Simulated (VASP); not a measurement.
# TaAl3 (I4/mmm) in VASP: further runs

TaAl3 is run at these levels: BLYP, PBEsol, LDA; tasks: single point.

Everything below comes from runs of VASP 6.6.1. Logs are shortened: lines on timing, memory, paths and dates and some standing lists are left out, and cuts for length are marked.

## 1. The cell of the first run

Symmetry: I4/mmm, No. 139, tetragonal system. The conventional cell has a = 3.841 Å, b = 3.841 Å, c = 8.540 Å, α = 90.00°, β = 90.00°, γ = 90.00°. Within 3.6 Å of Ta (site symmetry 4/mmm) lie 12 Al at 2.72 to 2.87 Å. Al (site symmetry 4/mmm) has 4 Ta at 2.72 Å and 8 Al at 2.87 Å within 3.6 Å. Al (site symmetry -4m2) has 8 Al at 2.72 to 2.87 Å and 4 Ta at 2.87 Å within 3.6 Å.

## 2. Single point, BLYP

File INCAR:

```
SYSTEM = TaAl3
  PREC = Accurate
  ENCUT = 520
  EDIFF = 1E-6
  ISMEAR = 1
  SIGMA = 0.1
  LREAL = .FALSE.
  LASPH = .TRUE.
  NELM = 60
  ALGO = Normal
  ISIF = 2
  LWAVE = .FALSE.
  LCHARG = .TRUE.
  GGA = B5
  ALDAX = 1.0
  AGGAX = 1.0
  AGGAC = 1.0
  ALDAC = 0.0
  LELF = .TRUE.
  LVHAR = .TRUE.
  NBANDS = 18
```

File KPOINTS:

```
Automatic mesh
0
G
  9 9 9
  0 0 0
```

File POSCAR:

```
TaAl3
1.0
   -1.9206000000      1.9206000000      4.2701000000
    1.9206000000     -1.9206000000      4.2701000000
    1.9206000000      1.9206000000     -4.2701000000
Ta Al
1 3
Direct
    0.5000000000      0.5000000000      0.0000000000
    0.0000000000      0.0000000000      0.0000000000
    0.7500000000      0.2500000000      0.5000000000
    0.2500000000      0.7500000000      0.5000000000
```

Potentials or basis: VASP PAW PBE potentials, release 64 (Ta_pv, Al).

Run with:

```bash
cat potpaw_PBE.64/Ta_pv/POTCAR potpaw_PBE.64/Al/POTCAR > POTCAR
mpirun -np 1 vasp_std > vasp.out
```

OUTCAR:

```text
SYSTEM = TaAl3
   PREC = Accurate
   ENCUT = 520
   EDIFF = 1E-6
   ISMEAR = 1
   LREAL = .FALSE.
   LASPH = .TRUE.
   NELM = 60
   ISIF = 2
   GGA = B5

 ion  position               nearest neighbor table
   1  0.500  0.500  0.000-   2 2.72   2 2.72   2 2.72   2 2.72   4 2.87   3 2.87   4 2.87   3 2.87
                             4 2.87   4 2.87   3 2.87   3 2.87
   2  0.000  0.000  0.000-   1 2.72   1 2.72   1 2.72   1 2.72   4 2.87   3 2.87   4 2.87   4 2.87
                             3 2.87   3 2.87   4 2.87   3 2.87
   3  0.750  0.250  0.500-   4 2.72   4 2.72   4 2.72   4 2.72   2 2.87   1 2.87   2 2.87   2 2.87
                             1 2.87   1 2.87   2 2.87   1 2.87
   4  0.250  0.750  0.500-   3 2.72   3 2.72   3 2.72   3 2.72   2 2.87   1 2.87   2 2.87   1 2.87
                             2 2.87   2 2.87   1 2.87   1 2.87

  LATTYP: Found a body centered tetragonal cell.
 ALAT       =     3.8412000000
 C/A-ratio  =     2.2233156305

  Lattice vectors:

 A1 = (  -1.9206000000,   1.9206000000,   4.2701000000)
 A2 = (   1.9206000000,  -1.9206000000,   4.2701000000)
 A3 = (   1.9206000000,   1.9206000000,  -4.2701000000)

Analysis of symmetry for initial positions (statically):
=====================================================================
 Subroutine PRICEL returns:
 Original cell was already a primitive cell.

 Routine SETGRP: Setting up the symmetry group for a
 body centered tetragonal supercell.

 Subroutine GETGRP returns: Found 16 space group operations
 (whereof 16 operations were pure point group operations)
 out of a pool of 16 trial point group operations.

The static configuration has the point symmetry D_4h.

Analysis of symmetry for dynamics (positions and initial velocities):
=====================================================================
 Subroutine PRICEL returns:
 Original cell was already a primitive cell.

 Routine SETGRP: Setting up the symmetry group for a
 body centered tetragonal supercell.

 Subroutine GETGRP returns: Found 16 space group operations
 (whereof 16 operations were pure point group operations)
 out of a pool of 16 trial point group operations.

The dynamic configuration has the point symmetry D_4h.

 Subroutine INISYM returns: Found 16 space group operations
 (whereof 16 operations are pure point group operations),
 and found     1 'primitive' translations

----------------------------------------------------------------------------------------

                                     Primitive cell

  volume of cell :      63.0045

  direct lattice vectors                    reciprocal lattice vectors
    -1.920600000  1.920600000  4.270100000     0.000000000  0.260335312  0.117093277
     1.920600000 -1.920600000  4.270100000     0.260335312  0.000000000  0.117093277
     1.920600000  1.920600000 -4.270100000     0.260335312  0.260335312  0.000000000

  length of vectors
     5.060747250  5.060747250  5.060747250     0.285456319  0.285456319  0.368169729

  position of ions in fractional coordinates (direct lattice)
     0.500000000  0.500000000  0.000000000
     0.000000000  0.000000000  0.000000000
     0.750000000  0.250000000  0.500000000
     0.250000000  0.750000000  0.500000000

  ion indices of the primitive-cell ions
   primitive index   ion index
                 1           1
                 2           2
                 3           3
                 4           4

----------------------------------------------------------------------------------------

 KPOINTS: Automatic mesh

Automatic generation of k-mesh.
 Grid dimensions read from file:
 generate k-points for:    9    9    9

 Generating k-lattice:

  Cartesian coordinates                     Fractional coordinates (reciprocal lattice)
     0.000000000  0.028926146  0.013010364     0.111111111  0.000000000 -0.000000000
     0.028926146  0.000000000  0.013010364     0.000000000  0.111111111 -0.000000000
     0.028926146  0.028926146  0.000000000     0.000000000  0.000000000  0.111111111

  Length of vectors
     0.031717369  0.031717369  0.040907748

  Shift w.r.t. Gamma in fractional coordinates (k-lattice)
     0.000000000  0.000000000  0.000000000

 Subroutine IBZKPT returns following result:
 ===========================================

 Found     75 irreducible k-points:

 Following reciprocal coordinates:
            Coordinates               Weight
  0.000000  0.000000  0.000000      1.000000
  0.111111 -0.000000  0.000000      8.000000
  0.222222 -0.000000  0.000000      8.000000
  0.333333 -0.000000  0.000000      8.000000
  0.444444 -0.000000  0.000000      8.000000
  0.111111  0.111111  0.000000      8.000000
[... 16 lines left out ...]
 -0.333333  0.333333  0.000000      4.000000
  0.444444  0.444444  0.000000      8.000000
 [... further k-points ...]
   k-points           NKPTS =     75   k-points in BZ     NKDIM =     75   number of bands    NBANDS=     18
   number of dos      NEDOS =    301   number of ions     NIONS =      4
   total plane-waves  NPLWV =  64000
   dimension x,y,z NGX =    40 NGY =   40 NGZ =   40
   dimension x,y,z NGXF=    80 NGYF=   80 NGZF=   80
   ions per type =               1   3
   NGX,Y,Z   is equivalent  to a cutoff of  13.14, 13.14, 13.14 a.u.
   NGXF,Y,Z  is equivalent  to a cutoff of  26.28, 26.28, 26.28 a.u.
 SYSTEM =  TaAl3
   PREC   = accura    normal or accurate (medium, high low for compatibility)
   ISTART =      0    job   : 0-new  1-cont  2-samecut
   ICHARG =      2    charge: 1-file 2-atom 10-const
   ISPIN  =      1    spin polarized calculation?
   LNONCOLLINEAR =      F non collinear calculations
   LSORBIT =      F    spin-orbit coupling
   LASPH  =      T    aspherical Exc in radial PAW
   ENCUT  =  520.0 eV  38.22 Ry    6.18 a.u.   9.41  9.41  9.41*2*pi/ulx,y,z
   NELM   =     60;   NELMIN=  2; NELMDL= -5     # of ELM steps
   EDIFF  = 0.1E-05   stopping-criterion for ELM
   LREAL  =      F    real-space projection
   EDIFFG = 0.1E-04   stopping-criterion for IOM
   NSW    =      0    number of steps for IOM
   IBRION =     -1    ionic relax: 0-MD 1-quasi-New 2-CG
   NFREE  =      0    steps in history (QN), initial steepest desc. (CG)
   ISIF   =      2    stress and relaxation
   ISYM   =      2    0-nonsym 1-usesym 2-fastsym
   POTIM  = 0.5000    time-step for ionic-motion
   TEBEG  =    0.0;   TEEND  =   0.0 temperature during run
   PSTRESS=    0.0 pullay stress
   NELECT =      20.0000    total number of electrons
   NUPDOWN=      -1.0000    fix difference up-down
   EMIN   =  10.00;   EMAX   =-10.00  energy-range for DOS
   EFERMI =   0.00;   METHOD = LEGACY
   ISMEAR =     1;   SIGMA  =   0.10  broadening in eV -4-tet -1-fermi 0-gaus
   EFERMI_NEDOS =   21; number of points for ismear=-14 and -15
   IALGO  =     38    algorithm
   IMIX   =      4    mixing-type and parameters
     AMIX     =   0.40;   BMIX     =  1.00
     AMIX_MAG =   1.60;   BMIX_MAG =  1.00
  volume/ion in A,a.u.               =      15.75       106.29
  Fermi-wavevector in a.u.,A,eV,Ry     =   1.116763  2.110375 16.968625  1.247159
  Thomas-Fermi vector in A             =   2.253379
   LORBIT       =      0    0 simple, 1 ext, 2 COOP (PROOUT), +10 PAW based schemes
   GGA     = B5    functional components
   LHFCALC =     F    Hartree Fock is set to
   AEXX    =    0.0000 exact exchange contribution
   IVDW    =     0    specifies the selected vdW correction
   LEPSILON=     F    determine dielectric tensor
   LRPA    =     F    only Hartree local field effects (RPA)
 non-spin polarized calculation
 Methfessel and Paxton  Order N= 1 SIGMA  =   0.10
  energy-cutoff  :      520.00
  volume of cell :       63.00
 maximum number of plane-waves:      1719
 NGX is ok and might be reduce to    40
   NGX = 19   NGY = 19   NGZ = 19

 number of electron      20.0000000 magnetization

 Free energy of the ion-electron system (eV)
  ---------------------------------------------------
  ext. energy  EPLUGINS =         0.00000000
  ---------------------------------------------------
  free energy    TOTEN  =       -19.62855576 eV

  energy without entropy =      -19.62861237  energy(sigma->0) =      -19.62857463

 E-fermi :   8.5560     XC(G=0): -10.5756

 val. band max:        8.5415860959   @ k =  -0.4444   0.4444   0.4444
 cond. band min:       8.5861259678   @ k =  -0.4444  -0.4444   0.4444
 fundamental gap:      0.0445398719
 Fermi energy:         8.5559732016

 k-point     1 :       0.0000    0.0000    0.0000
  band No.  band energies     occupation
      1     -25.5647      2.00000
      2     -25.5647      2.00000
      3     -25.3607      2.00000
      4      -2.3069      2.00000
      5       4.5566      2.00000
      6       5.6592      2.00000
[... 10 lines left out ...]
     17      13.4410      0.00000
     18      14.5410      0.00000

 k-point     2 :       0.1111   -0.0000    0.0000
  band No.  band energies     occupation
      1     -25.5705      2.00000
      2     -25.5644      2.00000
      3     -25.3605      2.00000
      4      -2.1378      2.00000
      5       4.3285      2.00000
      6       5.4157      2.00000
[... 10 lines left out ...]
     17      13.9348      0.00000
     18      14.9826      0.00000

 k-point     3 :       0.2222   -0.0000    0.0000
  band No.  band energies     occupation
      1     -25.5851      2.00000
      2     -25.5634      2.00000
      3     -25.3598      2.00000
      4      -1.6397      2.00000
      5       3.7294      2.00000
      6       4.7057      2.00000
[... 10 lines left out ...]
     17      14.0064      0.00000
     18      14.9193      0.00000

 k-point     4 :       0.3333   -0.0000    0.0000
  band No.  band energies     occupation
      1     -25.6017      2.00000
      2     -25.5623      2.00000
      3     -25.3591      2.00000
      4      -0.8406      2.00000
      5       2.7041      2.00000
      6       4.1394      2.00000
[... 10 lines left out ...]
     17      14.4615      0.00000
     18      14.5539      0.00000

 k-point     5 :       0.4444   -0.0000    0.0000
  band No.  band energies     occupation
      1     -25.6124      2.00000
      2     -25.5616      2.00000
      3     -25.3586      2.00000
      4       0.2099      2.00000
      5       1.4456      2.00000
      6       3.8590      2.00000
[... 10 lines left out ...]
     17      14.1332      0.00000
     18      15.0910      0.00000

 k-point     6 :       0.1111    0.1111    0.0000
  band No.  band energies     occupation
      1     -25.5705      2.00000
      2     -25.5697      2.00000
      3     -25.3605      2.00000
      4      -1.9145      2.00000
      5       3.8433      2.00000
      6       5.3311      2.00000
[... 307 lines left out ...]
 k-point    21 :       0.4444    0.3333    0.0000
  band No.  band energies     occupation
      1     -25.6076      2.00000
      2     -25.5961      2.00000
      3     -25.3553      2.00000
      4       1.6209      2.00000
      5       2.0397      2.00000
      6       3.3871      2.00000
[... 10 lines left out ...]
     17      15.2116      0.00000
     18      16.1546      0.00000

 k-point    22 :      -0.4444    0.3333   -0.0000
  band No.  band energies     occupation
      1     -25.6076      2.00000
      2     -25.5960      2.00000
      3     -25.3549      2.00000
      4       0.8473      2.00000
      5       2.8969      2.00000
      6       3.6513      2.00000
[... 10 lines left out ...]
     17      15.5561      0.00000
     18      16.2302      0.00000

 k-point    23 :      -0.3333    0.3333    0.0000
  band No.  band energies     occupation
      1     -25.5984      2.00000
      2     -25.5961      2.00000
      3     -25.3555      2.00000
      4       0.0402      2.00000
      5       3.6844      2.00000
      6       4.1865      2.00000
[... 10 lines left out ...]
     17      15.8476      0.00000
     18      16.8603      0.00000

 k-point    24 :       0.4444    0.4444    0.0000
  band No.  band energies     occupation
      1     -25.6067      2.00000
      2     -25.6056      2.00000
      3     -25.3541      2.00000
      4       1.8360      2.00000
      5       2.7614      2.00000
      6       3.1449      2.00000
[... 10 lines left out ...]
     17      15.6116      0.00000
     18      16.0690      0.00000

 [... further k-points ...]

------------------------ aborting loop because EDIFF is reached ----------------------------------------

  FORCE on cell =-STRESS in cart. coord.  units (eV):
  Direction    XX          YY          ZZ          XY          YZ          ZX
  --------------------------------------------------------------------------------------
  -------------------------------------------------------------------------------------
  Total        2.1934435      2.1934435      2.2790308      0.0000000     -0.0000000      0.0000000
  in kB       55.7782843     55.7782843     57.9547313      0.0000000     -0.0000000      0.0000000
  external PRESSURE =      56.5037666 kB  Pullay stress =       0.0000000 kB

 VOLUME and BASIS-vectors are now :
 -----------------------------------------------------------------------------
  energy-cutoff  :      520.00
  volume of cell :       63.00
      direct lattice vectors                 reciprocal lattice vectors
    -1.920600000  1.920600000  4.270100000     0.000000000  0.260335312  0.117093277
     1.920600000 -1.920600000  4.270100000     0.260335312  0.000000000  0.117093277
     1.920600000  1.920600000 -4.270100000     0.260335312  0.260335312  0.000000000

 POSITION                                       TOTAL-FORCE (eV/Angst)
 -----------------------------------------------------------------------------------
      0.00000      0.00000      4.27010        -0.000000     -0.000000      0.000000
      0.00000      0.00000      0.00000        -0.000000     -0.000000      0.000000
      0.00000      1.92060      2.13505         0.000000      0.000000      0.000000
      1.92060      0.00000      2.13505        -0.000000      0.000000     -0.000000
 -----------------------------------------------------------------------------------
    total drift:                               -0.000000     -0.000000      0.000000

  FREE ENERGIE OF THE ION-ELECTRON SYSTEM (eV)
  ---------------------------------------------------
  free  energy   TOTEN  =       -19.6285557591 eV

  energy  without entropy=      -19.6286123706  energy(sigma->0) =      -19.62857463
```

Run time: 84 s. Hardware: 1 thread of Intel Xeon Platinum 8488C (Sapphire Rapids), shared host; peak memory 0.28 GiB.

Results:

```
Free energy            : -19.6286 eV
Pressure               : 5.7 GPa
Band gap on the k mesh : zero (bands 10 and 11 overlap by 0.36 eV)
```

Stress tensor (GPa, compression positive):
```
5.58 0.00 0.00
0.00 5.58 0.00
0.00 0.00 5.80
```

Caveat: the cell stands under pressure; the PAW data sets were made with another functional, which shifts forces and pressure a little; spin-orbit coupling is left out, which moves the levels of the heavy elements.

## 3. Single point, PBEsol

File INCAR:

```
  PREC = Accurate
  ENCUT = 520
  EDIFF = 1E-6
  ISMEAR = 1
  SIGMA = 0.1
  LREAL = F
  LASPH = T
  NELM = 80
  ALGO = Normal
  ISIF = 2
  LWAVE = F
  LCHARG = F
  GGA = PS
  NBANDS = 18
```

File KPOINTS:

```
regular mesh
0
Gamma
  9 9 9
```

POSCAR is that of step 2.

Potentials or basis: VASP PAW PBE potentials, release 64 (Ta_pv, Al).

Run with:

```bash
cat potpaw_PBE.64/Ta_pv/POTCAR potpaw_PBE.64/Al/POTCAR > POTCAR
mpirun -np 1 vasp_std > vasp.out
```

Run time: 65 s. Hardware: 1 thread of Intel Xeon Platinum 8488C (Sapphire Rapids), shared host; peak memory 0.28 GiB.

The run converged. Its results:

```
Free energy            : -26.0959 eV
Pressure               : -1.3 GPa
Band gap on the k mesh : zero (bands 10 and 11 overlap by 0.40 eV)
```

Stress tensor (GPa, compression positive):
```
-1.25  0.00  0.00
 0.00 -1.25  0.00
 0.00  0.00 -1.56
```

Levels at points of the mesh, in eV from the Fermi level:
```
           k point  band 8  band 9  band 10  band 11  band 12  band 13
(0.00, 0.00, 0.00)   -2.24   -2.24     0.15     1.30     1.30     1.73
```

Caveat: the PAW data sets were made with another functional, which shifts forces and pressure a little; spin-orbit coupling is left out, which moves the levels of the heavy elements.

## 4. Single point, LDA

File INCAR:

```
SYSTEM = TaAl3
ALGO = Normal ; EDIFF = 1E-6
ENCUT = 520 ; ISIF = 2
ISMEAR = 1 ; LASPH = .True.
LCHARG = .False. ; LREAL = .False.
LWAVE = .False. ; NBANDS = 18
NELM = 80 ; PREC = Accurate
SIGMA = 0.1
```

File KPOINTS:

```
k-points
0
Gamma
  9 9 9
  0 0 0
```

POSCAR is that of step 3.

Potentials or basis: VASP PAW LDA potentials, release 64 (Ta_pv, Al).

Run with:

```bash
cat potpaw_LDA.64/Ta_pv/POTCAR potpaw_LDA.64/Al/POTCAR > POTCAR
mpirun -np 1 vasp_std > vasp.out
```

Wall time 65 s (1 thread of Intel Xeon Platinum 8488C (Sapphire Rapids), shared host); peak memory 0.24 GiB.

The run converged. Its results:

```
Free energy            : -26.7111 eV
Pressure               : -4.5 GPa
Band gap on the k mesh : zero (bands 10 and 11 overlap by 0.39 eV)
```

Stress tensor (GPa, compression positive):
```
-4.57  0.00  0.00
 0.00 -4.57  0.00
 0.00  0.00 -4.32
```

Levels at points of the mesh, in eV from the Fermi level:
```
           k point  band 6  band 7  band 8  band 9  band 10  band 11  band 12  band 13  band 14  band 15
(0.00, 0.00, 0.00)   -2.95   -2.86   -2.22   -2.22     0.14     1.34     1.34     1.66     2.05     4.35
```

Caveat: the cell stands under tension; spin-orbit coupling is left out, which moves the levels of the heavy elements.

## 5. Overview

| level | potentials or basis | gap on the mesh (eV) | pressure (GPa) |
| --- | --- | --- | --- |
| BLYP | VASP PAW PBE potentials, release 64 (Ta_pv, Al) | none | 5.7 |
| PBEsol | VASP PAW PBE potentials, release 64 (Ta_pv, Al) | none | -1.3 |
| LDA | VASP PAW LDA potentials, release 64 (Ta_pv, Al) | none | -4.5 |

Alike in all rows: task single point; no spin polarisation; cell as given; k mesh 9 × 9 × 9; cutoff (eV) 520; smearing methfessel-paxton 0.1 eV.

Caveats: spin-orbit coupling is left out, which moves the levels of the heavy elements; the PAW data sets were made with another functional, which shifts forces and pressure a little (at least some runs); the cell stands under pressure (at least some runs); the cell stands under tension (at least some runs).

Absolute energies hang on the potentials; compare differences alone.
